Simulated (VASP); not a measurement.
# CaPb (P4/mmm) in VASP: vibrations by perturbation theory with PBEsol

Aim: the vibrations by perturbation theory of CaPb with PBEsol.

All numbers are computed with VASP 6.6.1; they aren't measurements. Logs are shortened: lines on timing, memory, paths and dates and some standing lists are left out, and cuts for length are marked.

**1. The cell of the first run**

It takes space group P4/mmm (No. 123, tetragonal). The conventional cell has a = 3.541 Å, b = 3.541 Å, c = 4.567 Å, α = 90.00°, β = 90.00°, γ = 90.00°. Ca (site symmetry 4/mmm) has 8 Pb at 3.39 Å and 6 Ca at 3.54 to 4.57 Å within 4.6 Å. Pb (site symmetry 4/mmm) has 8 Ca at 3.39 Å and 6 Pb at 3.54 to 4.57 Å within 4.6 Å.

**2. Vibrations by perturbation theory, PBEsol**

INCAR reads:

```
SYSTEM = CaPb
PREC = Accurate ; ENCUT = 520
EDIFF = 1E-8 ; ISMEAR = -1
SIGMA = 0.15 ; LREAL = .FALSE.
LASPH = .TRUE. ; NELM = 100
ALGO = Normal ; ISIF = 2
LWAVE = .FALSE. ; LCHARG = .FALSE.
GGA = PS ; IBRION = 8
NSW = 1
```

KPOINTS reads:

```
regular mesh
0
G
  12 12 10
  0 0 0
```

POSCAR reads:

```
CaPb
1.0
    3.5413894659      0.0000000000      0.0000000000
    0.0000000000      3.5413894659      0.0000000000
    0.0000000000      0.0000000000      4.5665982878
Ca Pb
1 1
Direct
    0.0000000000      0.0000000000      0.0000000000
    0.5000000000      0.5000000000      0.5000000000
```

Potentials or basis: VASP PAW PBE potentials, release 64 (Ca_sv, Pb_d).

Command:

```
$ cat potpaw_PBE.64/Ca_sv/POTCAR potpaw_PBE.64/Pb_d/POTCAR > POTCAR
$ mpirun -np 1 vasp_std > vasp.out
```

OUTCAR:

```text
SYSTEM = CaPb
   PREC = Accurate
   ENCUT = 520
   EDIFF = 1E-8
   ISMEAR = -1
   LREAL = .FALSE.
   LASPH = .TRUE.
   NELM = 100
   ISIF = 2
   GGA = PS
   IBRION = 8
   NSW = 1

 ion  position               nearest neighbor table
   1  0.000  0.000  0.000-   2 3.39   2 3.39   2 3.39   2 3.39   2 3.39   2 3.39   2 3.39   2 3.39

   2  0.500  0.500  0.500-   1 3.39   1 3.39   1 3.39   1 3.39   1 3.39   1 3.39   1 3.39   1 3.39

  LATTYP: Found a simple tetragonal cell.
 ALAT       =     3.5413894659
 C/A-ratio  =     1.2894933844

  Lattice vectors:

 A1 = (   3.5413894659,   0.0000000000,   0.0000000000)
 A2 = (   0.0000000000,   3.5413894659,   0.0000000000)
 A3 = (   0.0000000000,   0.0000000000,   4.5665982878)

Analysis of symmetry for initial positions (statically):
=====================================================================
 Subroutine PRICEL returns:
 Original cell was already a primitive cell.

 Routine SETGRP: Setting up the symmetry group for a
 simple tetragonal supercell.

 Subroutine GETGRP returns: Found 16 space group operations
 (whereof 16 operations were pure point group operations)
 out of a pool of 16 trial point group operations.

The static configuration has the point symmetry D_4h.

Analysis of symmetry for dynamics (positions and initial velocities):
=====================================================================
 Subroutine PRICEL returns:
 Original cell was already a primitive cell.

 Routine SETGRP: Setting up the symmetry group for a
 simple tetragonal supercell.

 Subroutine GETGRP returns: Found 16 space group operations
 (whereof 16 operations were pure point group operations)
 out of a pool of 16 trial point group operations.

The dynamic configuration has the point symmetry D_4h.

 Subroutine INISYM returns: Found 16 space group operations
 (whereof 16 operations are pure point group operations),
 and found     1 'primitive' translations

----------------------------------------------------------------------------------------

                                     Primitive cell

  volume of cell :      57.2717

  direct lattice vectors                    reciprocal lattice vectors
     3.541389466  0.000000000  0.000000000     0.282375042  0.000000000  0.000000000
     0.000000000  3.541389466  0.000000000     0.000000000  0.282375042  0.000000000
     0.000000000  0.000000000  4.566598288     0.000000000  0.000000000  0.218981381

  length of vectors
     3.541389466  3.541389466  4.566598288     0.282375042  0.282375042  0.218981381

  position of ions in fractional coordinates (direct lattice)
     0.000000000  0.000000000  0.000000000
     0.500000000  0.500000000  0.500000000

  ion indices of the primitive-cell ions
   primitive index   ion index
                 1           1
                 2           2

----------------------------------------------------------------------------------------

 KPOINTS: regular mesh

Automatic generation of k-mesh.
 Grid dimensions read from file:
 generate k-points for:   12   12   10

 Generating k-lattice:

  Cartesian coordinates                     Fractional coordinates (reciprocal lattice)
     0.023531254  0.000000000  0.000000000     0.083333333  0.000000000  0.000000000
     0.000000000  0.023531254  0.000000000     0.000000000  0.083333333  0.000000000
     0.000000000  0.000000000  0.021898138     0.000000000  0.000000000  0.100000000

  Length of vectors
     0.023531254  0.023531254  0.021898138

  Shift w.r.t. Gamma in fractional coordinates (k-lattice)
     0.000000000  0.000000000  0.000000000
[... 75 lines left out ...]
   LORBIT       =      0    0 simple, 1 ext, 2 COOP (PROOUT), +10 PAW based schemes
   GGA     = PS    functional components
   LHFCALC =     F    Hartree Fock is set to
   AEXX    =    0.0000 exact exchange contribution
   IVDW    =     0    specifies the selected vdW correction
   LEPSILON=     F    determine dielectric tensor
   LRPA    =     F    only Hartree local field effects (RPA)
 non-spin polarized calculation
  energy-cutoff  :      520.00
  volume of cell :       57.27
 maximum number of plane-waves:      1568
 NGX is ok and might be reduce to    28
   NGX = 13   NGY = 13   NGZ = 17

--------------------------------------- Ionic step        1  -------------------------------------------

 number of electron      24.0000001 magnetization

 Free energy of the ion-electron system (eV)
  ---------------------------------------------------
  ext. energy  EPLUGINS =         0.00000000
  ---------------------------------------------------
  free energy    TOTEN  =        -7.30359745 eV

  energy without entropy =       -7.24609131  energy(sigma->0) =       -7.27484438

 E-fermi :   5.5761     XC(G=0):  -9.8502

 val. band max:        5.5750146597   @ k =   0.3333   0.2500   0.0000
 cond. band min:       5.5780007219   @ k =   0.5000   0.3333   0.2000
 fundamental gap:      0.0029860622
 Fermi energy:         5.5760660933

 k-point     1 :       0.0000    0.0000    0.0000
  band No.  band energies     occupation
      1     -35.6823      2.00000
      2     -16.7665      2.00000
      3     -16.7088      2.00000
      4     -16.7088      2.00000
      5     -11.1273      2.00000
      6     -10.9557      2.00000
[... 433 lines left out ...]
      3     -16.8463      2.00000
      4     -16.7254      2.00000
      5     -11.0288      2.00000
      6     -10.9544      2.00000
[... 8 lines left out ...]
     15       7.9770      0.00000
     16       8.0130      0.00000

 [... further k-points ...]

------------------------ aborting loop because EDIFF is reached ----------------------------------------

  FORCE on cell =-STRESS in cart. coord.  units (eV):
  Direction    XX          YY          ZZ          XY          YZ          ZX
  --------------------------------------------------------------------------------------
  -------------------------------------------------------------------------------------
  Total        0.0029721      0.0029721      0.0096736      0.0000000      0.0000000      0.0000000
  in kB        0.0831454      0.0831454      0.2706202      0.0000000      0.0000000      0.0000000
  external PRESSURE =       0.1456370 kB  Pullay stress =       0.0000000 kB

 VOLUME and BASIS-vectors are now :
 -----------------------------------------------------------------------------
  energy-cutoff  :      520.00
  volume of cell :       57.27
      direct lattice vectors                 reciprocal lattice vectors
     3.541389466  0.000000000  0.000000000     0.282375042  0.000000000  0.000000000
     0.000000000  3.541389466  0.000000000     0.000000000  0.282375042  0.000000000
     0.000000000  0.000000000  4.566598288     0.000000000  0.000000000  0.218981381

 POSITION                                       TOTAL-FORCE (eV/Angst)
 -----------------------------------------------------------------------------------
      0.00000      0.00000      0.00000         0.000000      0.000000      0.000000
      1.77069      1.77069      2.28330         0.000000      0.000000      0.000000
 -----------------------------------------------------------------------------------
    total drift:                                0.000000      0.000000      0.000000

  FREE ENERGIE OF THE ION-ELECTRON SYSTEM (eV)
  ---------------------------------------------------
  free  energy   TOTEN  =        -7.3035974479 eV

  energy  without entropy=       -7.2460913079  energy(sigma->0) =       -7.27484438

[... ionic steps 2 to 3 ...]

--------------------------------------- Ionic step        4  -------------------------------------------

------------------------ aborting loop because EDIFF is reached ----------------------------------------
[... 11 lines left out ...]
[... ionic steps 8 to 8 ...]

--------------------------------------- Ionic step        9  -------------------------------------------

 Free energy of the ion-electron system (eV)
  ---------------------------------------------------
  ---------------------------------------------------
  free energy    TOTEN  =        -0.34417850 eV

  energy without entropy =       -0.34417850

------------------------ aborting loop because EDIFF is reached ----------------------------------------

 INTERNAL STRAIN TENSOR  FOR ION    2  DIRECTION 3   (eV/Angst):
 -----------------------------------------------------------------------------
     0.00241  0.00000  0.00000
     0.00000  0.00241  0.00000
     0.00000 -0.00000  0.00587

 INTERNAL STRAIN TENSOR FOR ION    2 for displacements in x,y,z  (eV/Angst):
          X           Y           Z          XY          YZ          ZX
  --------------------------------------------------------------------------------
  x     0.00000     0.00000     0.00000     0.00000     0.00000     0.00000
  y     0.00000     0.00000     0.00000     0.00000     0.00000     0.00000
  z     0.00000     0.00000     0.00000     0.00000     0.00000     0.00000

 SECOND DERIVATIVES (NOT SYMMETRIZED)
 ------------------------------------
               1X          1Y          1Z          2X          2Y          2Z
  1X    -1.800407    0.000000    0.000000    1.800407    0.000000    0.000000
  1Y     0.000000   -1.800407    0.000000    0.000000    1.800407    0.000000
  1Z     0.000000   -0.000000   -3.390041    0.000000    0.000000    3.390041
  2X     1.803191    0.000000    0.000000   -1.803191    0.000000    0.000000
  2Y     0.000000    1.803191    0.000000    0.000000   -1.803191    0.000000
  2Z     0.000000   -0.000000    3.376113   -0.000000    0.000000   -3.376113

 Eigenvectors and eigenvalues of the dynamical matrix
 ----------------------------------------------------

   1 f  =    4.965392 THz    31.198479 2PiTHz  165.627652 cm-1    20.535202 meV
             X         Y         Z           dx          dy          dz
      0.000000  0.000000  0.000000    -0.000000    0.000000   -0.915686
      1.770695  1.770695  2.283299     0.000000   -0.000000    0.401894
[... 21 lines left out ...]
   6 f/i=    0.003762 THz     0.023635 2PiTHz    0.125473 cm-1     0.015557 meV
             X         Y         Z           dx          dy          dz
      0.000000  0.000000  0.000000    -0.000000   -0.000000    0.401894
      1.770695  1.770695  2.283299    -0.000000   -0.000000    0.915686

--------------------------------------------------------------------------------------------------------

 ELASTIC MODULI CONTR FROM IONIC RELAXATION (kBar)
 Direction    XX          YY          ZZ          XY          YZ          ZX
 --------------------------------------------------------------------------------
 XX           0.0000      0.0000      0.0000      0.0000      0.0000      0.0000
 YY           0.0000      0.0000      0.0000      0.0000      0.0000      0.0000
 ZZ           0.0000      0.0000      0.0000      0.0000      0.0000      0.0000
 XY           0.0000      0.0000      0.0000      0.0000      0.0000      0.0000
 YZ           0.0000      0.0000      0.0000      0.0000      0.0000      0.0000
 ZX           0.0000      0.0000      0.0000      0.0000      0.0000      0.0000
 --------------------------------------------------------------------------------
```

Wall time 27 min (1 thread of Intel Xeon Platinum 8259CL at 2.50GHz (Skylake/Cascade Lake), shared host); peak memory 0.68 GiB.

What came out:

```
Highest phonon frequency at Γ : 166 cm⁻¹
```

Phonon frequencies in cm⁻¹ (negative: imaginary):
```
              q point        frequencies
(0.000, 0.000, 0.000)  0 0 0 121 121 166
```

Caveat: the PAW data sets were made with another functional, which shifts forces and pressure a little; spin-orbit coupling is left out, which moves the levels of the heavy elements.
